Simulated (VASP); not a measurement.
# YbB2Ru3 (P6/mmm) in VASP: a series of runs, part 2 of 3

VASP 6.6.1. The steps go on from the part before.

## Step 3: Single point, PBEsol

This run uses another cell than the first one, of 11.86 Å³/atom, 1.045 times its volume.

Contents of INCAR:

```
ALGO     = Normal         # electronic algorithm
EDIFF    = 1E-6           # SCF threshold, eV
ENCUT    = 520            # plane-wave cutoff, eV
GGA      = PS             # functional
ISIF     = 2              # what is computed and relaxed
ISMEAR   = 1              # smearing method
LASPH    = T              # aspherical terms in the spheres
LCHARG   = T              # write CHGCAR
LELF     = T              # ELF
LREAL    = F              # projectors in reciprocal space
LVHAR    = T            
LWAVE    = F              # write WAVECAR
NBANDS   = 45             # bands
NELM     = 80             # most SCF steps
PREC     = Accurate       # precision mode
SIGMA    = 0.05           # smearing width, eV
```

Contents of KPOINTS:

```
k-points
0
Gamma
  5 5 8
```

Contents of POSCAR:

```
YbB2Ru3
1.0
    5.3044994582      0.0000000000      0.0000000000
   -2.6522497291      4.5938317206      0.0000000000
    0.0000000000      0.0000000000      2.9206842451
Yb B Ru
1 2 3
Direct
    0.0000000000      0.0000000000      0.0000000000
    0.3333333333      0.6666666667      0.0000000000
    0.6666666667      0.3333333333      0.0000000000
    0.5000000000      0.0000000000      0.5000000000
    0.5000000000      0.5000000000      0.5000000000
    0.0000000000      0.5000000000      0.5000000000
```

Potentials or basis: VASP PAW PBE potentials, release 64 (Yb, B, Ru_pv).

On the command line:

```
> cat potpaw_PBE.64/Yb/POTCAR potpaw_PBE.64/B/POTCAR potpaw_PBE.64/Ru_pv/POTCAR > POTCAR
> mpirun -np 1 vasp_std > vasp.out
```

OUTCAR:

```text
EDIFF = 1E-6
   ENCUT = 520
   GGA = PS
   ISIF = 2
   ISMEAR = 1
   LASPH = T
   LREAL = F
   NELM = 80
   PREC = Accurate

 ion  position               nearest neighbor table
   1  0.000  0.000  0.000-   4 3.03   4 3.03   4 3.03   4 3.03   5 3.03   6 3.03   6 3.03   6 3.03
                             6 3.03   5 3.03   5 3.03   5 3.03
   2  0.333  0.667  0.000-   6 2.12   6 2.12   5 2.12   5 2.12   4 2.12   4 2.12
   3  0.667  0.333  0.000-   6 2.12   6 2.12   5 2.12   5 2.12   4 2.12   4 2.12
   4  0.500  0.000  0.500-   2 2.12   3 2.12   2 2.12   3 2.12   5 2.65   6 2.65   5 2.65   6 2.65
                             1 3.03   1 3.03   1 3.03   1 3.03
   5  0.500  0.500  0.500-   2 2.12   3 2.12   2 2.12   3 2.12   6 2.65   6 2.65   4 2.65   4 2.65
                             1 3.03   1 3.03   1 3.03   1 3.03
   6  0.000  0.500  0.500-   2 2.12   3 2.12   2 2.12   3 2.12   5 2.65   5 2.65   4 2.65   4 2.65
                             1 3.03   1 3.03   1 3.03   1 3.03

  LATTYP: Found a hexagonal cell.
 ALAT       =     5.3044994582
 C/A-ratio  =     0.5506050605

  Lattice vectors:

 A1 = (   5.3044994582,   0.0000000000,   0.0000000000)
 A2 = (  -2.6522497291,   4.5938317206,   0.0000000000)
 A3 = (   0.0000000000,   0.0000000000,   2.9206842451)

Analysis of symmetry for initial positions (statically):
=====================================================================
 Subroutine PRICEL returns:
 Original cell was already a primitive cell.

 Routine SETGRP: Setting up the symmetry group for a
 hexagonal supercell.

 Subroutine GETGRP returns: Found 24 space group operations
 (whereof 24 operations were pure point group operations)
 out of a pool of 24 trial point group operations.

The static configuration has the point symmetry D_6h.

Analysis of symmetry for dynamics (positions and initial velocities):
=====================================================================
 Subroutine PRICEL returns:
 Original cell was already a primitive cell.

 Routine SETGRP: Setting up the symmetry group for a
 hexagonal supercell.

 Subroutine GETGRP returns: Found 24 space group operations
 (whereof 24 operations were pure point group operations)
 out of a pool of 24 trial point group operations.

The dynamic configuration has the point symmetry D_6h.

 Subroutine INISYM returns: Found 24 space group operations
 (whereof 24 operations are pure point group operations),
 and found     1 'primitive' translations

----------------------------------------------------------------------------------------

                                     Primitive cell

  volume of cell :      71.1712

  direct lattice vectors                    reciprocal lattice vectors
     5.304499458  0.000000000  0.000000000     0.188519201  0.108841601  0.000000000
    -2.652249729  4.593831721  0.000000000     0.000000000  0.217683202  0.000000000
     0.000000000  0.000000000  2.920684245     0.000000000  0.000000000  0.342385522

  length of vectors
     5.304499458  5.304499835  2.920684245     0.217683218  0.217683202  0.342385522

  position of ions in fractional coordinates (direct lattice)
     0.000000000  0.000000000  0.000000000
     0.333333333  0.666666667  0.000000000
     0.666666667  0.333333333  0.000000000
     0.500000000  0.000000000  0.500000000
     0.500000000  0.500000000  0.500000000
     0.000000000  0.500000000  0.500000000

[... 33 lines left out ...]
 Found     25 irreducible k-points:

 Following reciprocal coordinates:
            Coordinates               Weight
  0.000000  0.000000  0.000000      1.000000
  0.200000 -0.000000  0.000000      6.000000
  0.400000  0.000000  0.000000      6.000000
  0.200000  0.200000  0.000000      6.000000
  0.400000  0.200000  0.000000      6.000000
  0.000000  0.000000  0.125000      2.000000
[... 16 lines left out ...]
  0.400000  0.000000  0.500000      6.000000
  0.200000  0.200000  0.500000      6.000000
   k-points           NKPTS =     25   k-points in BZ     NKDIM =     25   number of bands    NBANDS=     45
   number of dos      NEDOS =    301   number of ions     NIONS =      6
   total plane-waves  NPLWV =  38400
   dimension x,y,z NGX =    40 NGY =   40 NGZ =   24
   dimension x,y,z NGXF=    80 NGYF=   80 NGZF=   48
   ions per type =               1   2   3
   NGX,Y,Z   is equivalent  to a cutoff of  12.54, 12.54, 13.66 a.u.
   NGXF,Y,Z  is equivalent  to a cutoff of  25.07, 25.07, 27.32 a.u.
 SYSTEM =  unknown system
   PREC   = accura    normal or accurate (medium, high low for compatibility)
   ISTART =      0    job   : 0-new  1-cont  2-samecut
   ICHARG =      2    charge: 1-file 2-atom 10-const
   ISPIN  =      1    spin polarized calculation?
   LNONCOLLINEAR =      F non collinear calculations
   LSORBIT =      F    spin-orbit coupling
   LASPH  =      T    aspherical Exc in radial PAW
   ENCUT  =  520.0 eV  38.22 Ry    6.18 a.u.   9.86  9.86  5.43*2*pi/ulx,y,z
   NELM   =     80;   NELMIN=  2; NELMDL= -5     # of ELM steps
   EDIFF  = 0.1E-05   stopping-criterion for ELM
   LREAL  =      F    real-space projection
   EDIFFG = 0.1E-04   stopping-criterion for IOM
   NSW    =      0    number of steps for IOM
   IBRION =     -1    ionic relax: 0-MD 1-quasi-New 2-CG
   NFREE  =      0    steps in history (QN), initial steepest desc. (CG)
   ISIF   =      2    stress and relaxation
   ISYM   =      2    0-nonsym 1-usesym 2-fastsym
   POTIM  = 0.5000    time-step for ionic-motion
   TEBEG  =    0.0;   TEEND  =   0.0 temperature during run
   PSTRESS=    0.0 pullay stress
   NELECT =      72.0000    total number of electrons
   NUPDOWN=      -1.0000    fix difference up-down
   EMIN   =  10.00;   EMAX   =-10.00  energy-range for DOS
   EFERMI =   0.00;   METHOD = LEGACY
   ISMEAR =     1;   SIGMA  =   0.05  broadening in eV -4-tet -1-fermi 0-gaus
   EFERMI_NEDOS =   21; number of points for ismear=-14 and -15
   IALGO  =     38    algorithm
   IMIX   =      4    mixing-type and parameters
     AMIX     =   0.40;   BMIX     =  1.00
     AMIX_MAG =   1.60;   BMIX_MAG =  1.00
  volume/ion in A,a.u.               =      11.86        80.05
  Fermi-wavevector in a.u.,A,eV,Ry     =   1.643429  3.105631 36.747419  2.700859
  Thomas-Fermi vector in A             =   2.733565
   LORBIT       =      0    0 simple, 1 ext, 2 COOP (PROOUT), +10 PAW based schemes
   GGA     = PS    functional components
   LHFCALC =     F    Hartree Fock is set to
   AEXX    =    0.0000 exact exchange contribution
   IVDW    =     0    specifies the selected vdW correction
   LEPSILON=     F    determine dielectric tensor
   LRPA    =     F    only Hartree local field effects (RPA)
 non-spin polarized calculation
 Methfessel and Paxton  Order N= 1 SIGMA  =   0.05
  energy-cutoff  :      520.00
  volume of cell :       71.17
 maximum number of plane-waves:      1933
 NGX is ok and might be reduce to    40
   NGX = 19   NGY = 19   NGZ = 11

 number of electron      72.0000012 magnetization

 Free energy of the ion-electron system (eV)
  ---------------------------------------------------
  ext. energy  EPLUGINS =         0.00000000
  ---------------------------------------------------
  free energy    TOTEN  =       -50.40043260 eV

  energy without entropy =      -50.39923679  energy(sigma->0) =      -50.40003400

 E-fermi :   9.3268     XC(G=0): -13.6611

 val. band max:        9.3256509721   @ k =   0.4000   0.0000   0.5000
 cond. band min:       9.3311147706   @ k =   0.4000   0.0000   0.5000
 fundamental gap:      0.0054637985
 Fermi energy:         9.3267696256

 k-point     1 :       0.0000    0.0000    0.0000
  band No.  band energies     occupation
      1     -41.7282      2.00000
      2     -33.9041      2.00000
      3     -33.2576      2.00000
      4     -33.2576      2.00000
      5     -33.0935      2.00000
      6     -32.9784      2.00000
[... 1141 lines left out ...]
     44      15.9030      0.00000
     45      16.1894      0.00000

 [... further k-points ...]
[... 5 lines left out ...]
  --------------------------------------------------------------------------------------
  -------------------------------------------------------------------------------------
  Total        9.4574591      9.4574609      7.7615424      0.0000000      0.0000000      0.0000000
  in kB      212.9025944    212.9026348    174.7247858      0.0000000      0.0000000      0.0000000
  external PRESSURE =     200.1766717 kB  Pullay stress =       0.0000000 kB

 VOLUME and BASIS-vectors are now :
 -----------------------------------------------------------------------------
  energy-cutoff  :      520.00
  volume of cell :       71.17
      direct lattice vectors                 reciprocal lattice vectors
     5.304499458  0.000000000  0.000000000     0.188519201  0.108841601  0.000000000
    -2.652249729  4.593831721  0.000000000     0.000000000  0.217683202  0.000000000
     0.000000000  0.000000000  2.920684245     0.000000000  0.000000000  0.342385522

 POSITION                                       TOTAL-FORCE (eV/Angst)
 -----------------------------------------------------------------------------------
      0.00000      0.00000      0.00000        -0.000000      0.000000      0.000000
     -0.00000      3.06255      0.00000         0.000000      0.000000      0.000000
      2.65225      1.53128      0.00000        -0.000000     -0.000000     -0.000000
      2.65225      0.00000      1.46034        -0.000000      0.000000      0.000000
      1.32612      2.29692      1.46034        -0.000000      0.000000      0.000000
     -1.32612      2.29692      1.46034        -0.000000      0.000000      0.000000
 -----------------------------------------------------------------------------------
    total drift:                               -0.000000      0.000000     -0.000000

  FREE ENERGIE OF THE ION-ELECTRON SYSTEM (eV)
  ---------------------------------------------------
  free  energy   TOTEN  =       -50.4004325975 eV

  energy  without entropy=      -50.3992367907  energy(sigma->0) =      -50.40003400
```

Wall time 1.8 min (1 thread of Intel Xeon 6975P-C (Granite Rapids), shared host); peak memory 0.24 GiB.

What came out:

```yaml
Free_energy: -50.4004 eV
Pressure: 20.0 GPa
Band_gap_on_the_k_mesh: zero (band 36 reaches 10.05 eV, above the bottom of band 37 at 9.17 eV)
```

Levels at points of the mesh, in eV from the Fermi level:
| k point | band 32 | band 33 | band 34 | band 35 | band 36 | band 37 | band 38 | band 39 | band 40 | band 41 |
| --- | --- | --- | --- | --- | --- | --- | --- | --- | --- | --- |
| (0.00, 0.00, 0.00) | -0.44 | -0.41 | -0.41 | -0.26 | 0.22 | 0.22 | 0.58 | 2.17 | 2.20 | 2.38 |
| (0.00, 0.00, 0.50) | -0.25 | -0.25 | -0.09 | 0.25 | 0.25 | 0.50 | 0.50 | 1.58 | 1.69 | 1.69 |

Caveat: the PAW data sets were made with another functional, which shifts forces and pressure a little; spin-orbit coupling is left out, which moves the levels of the heavy elements; without U or exact exchange the f levels are misplaced, which can shift volumes. Spin polarisation is off, so any magnetic state and its effect on volume and gap are missing.

[end of part 2 of 3]
